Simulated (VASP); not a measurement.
# Rb2CdSe2O6: electronic free energy of the static lattice less the lowest against volume, fitted and tested on a withheld row

System: Rb2CdSe2O6, 1 Cd, 2 Rb, 2 Se and 6 O in the cell, space group R-3m. From the study “Rb2CdSe2O6: structure and properties in VASP”.

Method: vdW-DF-cx; plane waves and PAW (Cd, Rb_sv, Se, O) (VASP 6.6.1). Settings shared by all rows: PAW release PBE 64, 6×6×6 k-mesh, ENCUT 520 eV, ISMEAR 0, SIGMA 0.05 eV. Semilocal functionals usually underestimate gaps. Spin-orbit coupling is left out; it would split some degenerate bands. No search among competing phases was made, and a listed structure need not be the one stable at ambient conditions. All values are for a static lattice at zero temperature.

Each row is one run; the cell is scaled evenly and the fractional positions agree within 0.0002.

The table, with one value held back:

```
volume (Å³/atom)  electronic free energy of the static lattice less the lowest (meV/atom)
          16.113                                                                    19.52
          16.456                                                                     8.56
          16.798                                                                     2.22
          17.141                                                                     0.00
          17.484                                                                     1.46
          17.827                                                                        ?
           18.17                                                                    13.89
```

Choose a law, fit it, and give the withheld electronic free energy of the static lattice less the lowest (volume = 17.827 Å³/atom).

**Law.** Energy against volume follows the Birch–Murnaghan form, which is a polynomial in the Eulerian strain: third order, a cubic in t = (V/17.141)^(−2/3) − 1. In symbols, E = c0 + c1 t + c2 t² + c3 t³, with electronic free energy of the static lattice less the lowest in meV/atom.

**Fit.** Least squares on 6 rows gives c0 = -3.1026e-4, c1 = 23.5354, c2 = 10310.7 and c3 = 3520.36.

```
volume (Å³/atom)          t  computed     fit  computed − fit
          16.113   0.042093     19.52  19.522          -0.002
          16.456   0.027562      8.56   8.555           0.005
          16.798   0.013567      2.22   2.226          -0.006
          17.141          0      0.00   0.000           0.000
          17.484  -0.013122      1.46   1.458           0.002
           18.17   -0.03812     13.89  13.890           0.000
```

The slope vanishes at t = -0.001142, so the minimum lies at V = 17.141 × (1 + t)^(−3/2) = 17.17 Å³/atom. There B = V d²E/dV² = (4/9)(1 + t)² (d²E/dt²) / V = 85.2 GPa.

Shape and fractional positions are held, so this modulus can lie above that of a cell free to relax.

**Prediction.** At volume = 17.827 Å³/atom, t = -0.025821, so the law predicts 6.206 meV/atom. The computed value is 6.21 meV/atom, within one unit of its last digit of the prediction. The row lies between fitted rows, so this is an interpolation. The miss is of the size of the rounding of the printed values.

Measured cost of this study's runs, whether or not they are used above (VASP, SCF, vdW-DF-cx, Rb2CdSe2O6, 11 atoms, k-mesh 6×6×6, cutoff 520 eV): 7 runs, 3.3 to 3.6 min each, on 4 MPI ranks of AMD EPYC 9R45 (Zen 5), shared host.

[Lines on the potential files, build, host, timing and source positions are cut from VASP's logs without a mark.]

[Logs are printed without paths, hosts, clocks, repeated set-up lines and the standing remarks that a program may print on its own settings, such as how far it seeks lower states.]

[Hosts, paths, dates, database ids (printed as entryN), source tags and the programs' standing remarks are cut or masked in the printed files.]

[A measured line is paired with the nearest computed mode of its activity, which favours agreement.]

[In band tables of VASP the shares of atoms and orbitals are scaled to a sum of 1 inside the atoms' spheres.]
